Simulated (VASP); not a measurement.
# HfBe2 (P6/mmm) in VASP: single point with r2SCAN

Aim: the single point of HfBe2 with r2SCAN.

Everything below comes from runs of VASP 6.6.1. Logs are shortened: lines on timing, memory, paths and dates and some standing lists are left out, and cuts for length are marked.

### 1 The cell of the first run

The structure is hexagonal, space group P6/mmm (No. 191). The conventional cell has a = 3.792 Å, b = 3.792 Å, c = 3.180 Å, α = 90.00°, β = 90.00°, γ = 120.00°. Hf (site symmetry 6/mmm) has 12 Be at 2.71 Å and 2 Hf at 3.18 Å within 3.6 Å. Be (site symmetry -6m2) has 3 Be at 2.19 Å and 6 Hf at 2.71 Å within 2.9 Å.

### 2 Single point, r2SCAN

POSCAR reads:

```
HfBe2
1.0
    3.7920565706      0.0000000000      0.0000000000
   -1.8960282853      3.2840142992      0.0000000000
    0.0000000000      0.0000000000      3.1804915059
Hf Be
1 2
Direct
    0.0000000000      0.0000000000      0.0000000000
    0.3333333333      0.6666666667      0.5000000000
    0.6666666667      0.3333333333      0.5000000000
```

INCAR.step1 reads:

```
SYSTEM = HfBe2
ALGO     = Normal         ! electronic algorithm
EDIFF    = 1E-5           ! SCF threshold, eV
ENCUT    = 660            ! plane-wave cutoff, eV
GGA      = PE             ! functional
GGA_COMPAT= .FALSE.      
ISMEAR   = 1              ! smearing method
LASPH    = .TRUE.         ! aspherical terms in the spheres
LCHARG   = .FALSE.        ! write CHGCAR
LREAL    = .FALSE.        ! projectors in reciprocal space
LWAVE    = .TRUE.         ! write WAVECAR
NBANDS   = 14             ! bands
NELM     = 120            ! most SCF steps
PREC     = Accurate       ! precision mode
SIGMA    = 0.15           ! smearing width, eV
```

INCAR.step2 reads:

```
SYSTEM = HfBe2
ALGO     = Normal         ! electronic algorithm
EDIFF    = 1E-6           ! SCF threshold, eV
ENCUT    = 660            ! plane-wave cutoff, eV
GGA_COMPAT= .FALSE.      
ISIF     = 2              ! what is computed and relaxed
ISMEAR   = 1              ! smearing method
ISTART   = 1            
LASPH    = .TRUE.         ! aspherical terms in the spheres
LCHARG   = .FALSE.        ! write CHGCAR
LMIXTAU  = .TRUE.       
LREAL    = .FALSE.        ! projectors in reciprocal space
LWAVE    = .FALSE.        ! write WAVECAR
METAGGA  = R2SCAN         ! meta-GGA
NBANDS   = 14             ! bands
NELM     = 120            ! most SCF steps
PREC     = Accurate       ! precision mode
SIGMA    = 0.15           ! smearing width, eV
```

KPOINTS reads:

```
k-points
0
G
  7 7 7
  0 0 0
```

Potentials or basis: VASP PAW PBE potentials, release 64 (Hf_pv, Be).

Launch:

```bash
> cat potpaw_PBE.64/Hf_pv/POTCAR potpaw_PBE.64/Be/POTCAR > POTCAR
> cp INCAR.step1 INCAR
> mpirun -np 1 vasp_std > vasp.out
> cp INCAR.step2 INCAR
> mpirun -np 1 vasp_std > vasp.out
```

OUTCAR:

```text
SYSTEM = HfBe2
   EDIFF = 1E-6
   ENCUT = 660
   ISIF = 2
   ISMEAR = 1
   ISTART = 1
   LASPH = .TRUE.
   LREAL = .FALSE.
   METAGGA = R2SCAN
   NELM = 120
   PREC = Accurate

 ion  position               nearest neighbor table
   1  0.000  0.000  0.000-   2 2.71   2 2.71   3 2.71   3 2.71   2 2.71   3 2.71   2 2.71   3 2.71
                             3 2.71   3 2.71   2 2.71   2 2.71
   2  0.333  0.667  0.500-   3 2.19   3 2.19   3 2.19   1 2.71   1 2.71   1 2.71   1 2.71   1 2.71
                             1 2.71
   3  0.667  0.333  0.500-   2 2.19   2 2.19   2 2.19   1 2.71   1 2.71   1 2.71   1 2.71   1 2.71
                             1 2.71

  LATTYP: Found a hexagonal cell.
 ALAT       =     3.7920565706
 C/A-ratio  =     0.8387246990

  Lattice vectors:

 A1 = (   3.7920565706,   0.0000000000,   0.0000000000)
 A2 = (  -1.8960282853,   3.2840142992,   0.0000000000)
 A3 = (   0.0000000000,   0.0000000000,   3.1804915059)

Analysis of symmetry for initial positions (statically):
=====================================================================
 Subroutine PRICEL returns:
 Original cell was already a primitive cell.

 Routine SETGRP: Setting up the symmetry group for a
 hexagonal supercell.

 Subroutine GETGRP returns: Found 24 space group operations
 (whereof 24 operations were pure point group operations)
 out of a pool of 24 trial point group operations.

The static configuration has the point symmetry D_6h.

Analysis of symmetry for dynamics (positions and initial velocities):
=====================================================================
 Subroutine PRICEL returns:
 Original cell was already a primitive cell.

 Routine SETGRP: Setting up the symmetry group for a
 hexagonal supercell.

 Subroutine GETGRP returns: Found 24 space group operations
 (whereof 24 operations were pure point group operations)
 out of a pool of 24 trial point group operations.

The dynamic configuration has the point symmetry D_6h.

 Subroutine INISYM returns: Found 24 space group operations
 (whereof 24 operations are pure point group operations),
 and found     1 'primitive' translations

----------------------------------------------------------------------------------------

                                     Primitive cell

  volume of cell :      39.6072

  direct lattice vectors                    reciprocal lattice vectors
     3.792056571  0.000000000  0.000000000     0.263709146  0.152252687  0.000000000
    -1.896028285  3.284014299  0.000000000     0.000000000  0.304505373  0.000000000
     0.000000000  0.000000000  3.180491506     0.000000000  0.000000000  0.314416812

  length of vectors
     3.792056571  3.792053952  3.180491506     0.304505163  0.304505373  0.314416812

  position of ions in fractional coordinates (direct lattice)
     0.000000000  0.000000000  0.000000000
     0.333333333  0.666666667  0.500000000
     0.666666667  0.333333333  0.500000000

  ion indices of the primitive-cell ions
   primitive index   ion index
                 1           1
                 2           2
                 3           3

----------------------------------------------------------------------------------------

 KPOINTS: k-points

Automatic generation of k-mesh.
 Grid dimensions read from file:
 generate k-points for:    7    7    7

 Generating k-lattice:

  Cartesian coordinates                     Fractional coordinates (reciprocal lattice)
     0.037672735  0.021750384  0.000000000     0.142857143  0.000000000  0.000000000
     0.000000000  0.043500768  0.000000000     0.000000000  0.142857143  0.000000000
     0.000000000  0.000000000  0.044916687     0.000000000  0.000000000  0.142857143

  Length of vectors
     0.043500738  0.043500768  0.044916687

  Shift w.r.t. Gamma in fractional coordinates (k-lattice)
     0.000000000  0.000000000  0.000000000

 Subroutine IBZKPT returns following result:
 ===========================================

 Found     32 irreducible k-points:

 Following reciprocal coordinates:
            Coordinates               Weight
  0.000000  0.000000  0.000000      1.000000
  0.142857 -0.000000  0.000000      6.000000
  0.285714 -0.000000  0.000000      6.000000
  0.428571  0.000000  0.000000      6.000000
  0.142857  0.142857  0.000000      6.000000
  0.285714  0.142857  0.000000     12.000000
[... 16 lines left out ...]
  0.428571  0.142857  0.285714     12.000000
  0.285714  0.285714  0.285714     12.000000
 [... further k-points ...]
   k-points           NKPTS =     32   k-points in BZ     NKDIM =     32   number of bands    NBANDS=     14
   number of dos      NEDOS =    301   number of ions     NIONS =      3
   total plane-waves  NPLWV =  28672
   dimension x,y,z NGX =    32 NGY =   32 NGZ =   28
   dimension x,y,z NGXF=    64 NGYF=   64 NGZF=   56
   ions per type =               1   2
   NGX,Y,Z   is equivalent  to a cutoff of  14.03, 14.03, 14.64 a.u.
   NGXF,Y,Z  is equivalent  to a cutoff of  28.06, 28.06, 29.27 a.u.
 SYSTEM =  HfBe2
   PREC   = accura    normal or accurate (medium, high low for compatibility)
   ISTART =      1    job   : 0-new  1-cont  2-samecut
   ICHARG =      0    charge: 1-file 2-atom 10-const
   ISPIN  =      1    spin polarized calculation?
   LNONCOLLINEAR =      F non collinear calculations
   LSORBIT =      F    spin-orbit coupling
   LASPH  =      T    aspherical Exc in radial PAW
   ENCUT  =  660.0 eV  48.51 Ry    6.96 a.u.   7.94  7.94  6.66*2*pi/ulx,y,z
   NELM   =    120;   NELMIN=  2; NELMDL=  0     # of ELM steps
   EDIFF  = 0.1E-05   stopping-criterion for ELM
   LREAL  =      F    real-space projection
   EDIFFG = 0.1E-04   stopping-criterion for IOM
   NSW    =      0    number of steps for IOM
   IBRION =     -1    ionic relax: 0-MD 1-quasi-New 2-CG
   NFREE  =      0    steps in history (QN), initial steepest desc. (CG)
   ISIF   =      2    stress and relaxation
   ISYM   =      2    0-nonsym 1-usesym 2-fastsym
   POTIM  = 0.5000    time-step for ionic-motion
   TEBEG  =    0.0;   TEEND  =   0.0 temperature during run
   PSTRESS=    0.0 pullay stress
   NELECT =      14.0000    total number of electrons
   NUPDOWN=      -1.0000    fix difference up-down
   EMIN   =  10.00;   EMAX   =-10.00  energy-range for DOS
   EFERMI =   0.00;   METHOD = LEGACY
   ISMEAR =     1;   SIGMA  =   0.15  broadening in eV -4-tet -1-fermi 0-gaus
   EFERMI_NEDOS =   21; number of points for ismear=-14 and -15
   IALGO  =     38    algorithm
   IMIX   =      4    mixing-type and parameters
     AMIX     =   0.40;   BMIX     =  1.00
     AMIX_MAG =   1.60;   BMIX_MAG =  1.00
  volume/ion in A,a.u.               =      13.20        89.09
  Fermi-wavevector in a.u.,A,eV,Ry     =   1.157514  2.187384 18.229603  1.339838
  Thomas-Fermi vector in A             =   2.294124
   LORBIT       =      0    0 simple, 1 ext, 2 COOP (PROOUT), +10 PAW based schemes
   METAGGA = R2SCAN    functional components
   LHFCALC =     F    Hartree Fock is set to
   AEXX    =    0.0000 exact exchange contribution
   IVDW    =     0    specifies the selected vdW correction
   LEPSILON=     F    determine dielectric tensor
   LRPA    =     F    only Hartree local field effects (RPA)
 non-spin polarized calculation
 Methfessel and Paxton  Order N= 1 SIGMA  =   0.15
  energy-cutoff  :      660.00
  volume of cell :       39.61
 maximum number of plane-waves:      1540
 NGX is ok and might be reduce to    32
   NGX = 15   NGY = 15   NGZ = 13

 number of electron      13.9999999 magnetization

 Free energy of the ion-electron system (eV)
  ---------------------------------------------------
  ext. energy  EPLUGINS =         0.00000000
  ---------------------------------------------------
  free energy    TOTEN  =       -54.42180632 eV

  energy without entropy =      -54.42326077  energy(sigma->0) =      -54.42229114

 E-fermi :   4.3499     XC(G=0): -11.6349

 val. band max:        4.3280094471   @ k =   0.4286   0.0000   0.2857
 cond. band min:       4.4111373822   @ k =   0.1429   0.1429   0.0000
 fundamental gap:      0.0831279351
 Fermi energy:         4.3498654105

 k-point     1 :       0.0000    0.0000    0.0000
  band No.  band energies     occupation
      1     -26.7196      2.00000
      2     -26.7196      2.00000
      3     -26.4146      2.00000
      4      -4.1715      2.00000
      5       3.3854      2.00000
      6       3.3854      2.00000
      7       3.9979      2.00447
      8       8.4520      0.00000
      9       9.2325      0.00000
     10       9.2325      0.00000
     11      10.2606      0.00000
     12      10.2606      0.00000
     13      10.7192      0.00000
     14      13.2597      0.00000

 k-point     2 :       0.1429   -0.0000    0.0000
  band No.  band energies     occupation
      1     -26.7423      2.00000
      2     -26.7253      2.00000
      3     -26.4121      2.00000
      4      -3.8480      2.00000
      5       2.8125      2.00000
      6       3.5713      2.00000
      7       3.9932      2.00393
      8       7.4440      0.00000
      9       9.1416      0.00000
     10       9.3474      0.00000
     11       9.6531      0.00000
     12      10.5890      0.00000
     13      11.7131      0.00000
     14      14.1299      0.00000

 k-point     3 :       0.2857   -0.0000    0.0000
  band No.  band energies     occupation
      1     -26.7928      2.00000
      2     -26.7381      2.00000
      3     -26.4066      2.00000
      4      -2.9446      2.00000
      5       1.5896      2.00000
      6       3.8296      2.00001
      7       4.0194      2.00787
      8       6.5690     -0.00000
      9       8.4679      0.00000
     10       8.8322      0.00000
     11       8.9478      0.00000
     12      12.0839      0.00000
     13      13.9025      0.00000
     14      14.9729      0.00000
[... 324 lines left out ...]
 k-point    23 :       0.4286    0.1429    0.2857
  band No.  band energies     occupation
      1     -26.7972      2.00000
      2     -26.7318      2.00000
      3     -26.6707      2.00000
      4       0.0246      2.00000
      5       0.3490      2.00000
      6       2.7182      2.00000
      7       4.1579      2.07005
      8       4.2269      1.99001
      9       8.6380      0.00000
     10       9.0975      0.00000
     11      10.2607      0.00000
     12      10.9882      0.00000
     13      14.0883      0.00000
     14      15.1453      0.00000

 k-point    24 :       0.2857    0.2857    0.2857
  band No.  band energies     occupation
      1     -26.7821      2.00000
      2     -26.7530      2.00000
      3     -26.6700      2.00000
      4      -0.0203      2.00000
      5       0.8872      2.00000
      6       2.0645      2.00000
      7       4.0697      2.02395
      8       4.3099      1.43415
      9       8.1510      0.00000
     10       9.3896      0.00000
     11      10.9553      0.00000
     12      12.2089      0.00000
     13      12.7369      0.00000
     14      14.2883      0.00000

 [... further k-points ...]

------------------------ aborting loop because EDIFF is reached ----------------------------------------

  FORCE on cell =-STRESS in cart. coord.  units (eV):
  Direction    XX          YY          ZZ          XY          YZ          ZX
  --------------------------------------------------------------------------------------
  -------------------------------------------------------------------------------------
  Total       -0.3341206     -0.3341200     -0.5060629      0.0000000     -0.0000000      0.0000000
  in kB      -13.5157379    -13.5157130    -20.4710911      0.0000000     -0.0000000      0.0000000
  external PRESSURE =     -15.8341807 kB  Pullay stress =       0.0000000 kB

 VOLUME and BASIS-vectors are now :
 -----------------------------------------------------------------------------
  energy-cutoff  :      660.00
  volume of cell :       39.61
      direct lattice vectors                 reciprocal lattice vectors
     3.792056571  0.000000000  0.000000000     0.263709146  0.152252687  0.000000000
    -1.896028285  3.284014299  0.000000000     0.000000000  0.304505373  0.000000000
     0.000000000  0.000000000  3.180491506     0.000000000  0.000000000  0.314416812

 POSITION                                       TOTAL-FORCE (eV/Angst)
 -----------------------------------------------------------------------------------
      0.00000      0.00000      0.00000        -0.000000      0.000000      0.000000
     -0.00000      2.18934      1.59025        -0.000000     -0.000000      0.000000
      1.89603      1.09467      1.59025         0.000000      0.000000      0.000000
 -----------------------------------------------------------------------------------
    total drift:                                0.000000     -0.000000      0.000000

  FREE ENERGIE OF THE ION-ELECTRON SYSTEM (eV)
  ---------------------------------------------------
  free  energy   TOTEN  =       -54.4218063201 eV

  energy  without entropy=      -54.4232607661  energy(sigma->0) =      -54.42229114
```

Wall time 83 s (1 thread of Intel Xeon 8481C, shared host); peak memory 0.19 GiB.

What came out:

* Free energy: -54.4218 eV
* Pressure: -1.6 GPa
* Band gap on the k mesh: zero (bands 7 and 8 overlap by 2.81 eV)

Caveat: the PAW data sets were made with another functional, which shifts forces and pressure a little; spin-orbit coupling is left out, which moves the levels of the heavy elements.

The gap in the log of VASP goes by the Fermi energy; the results here count the filled bands.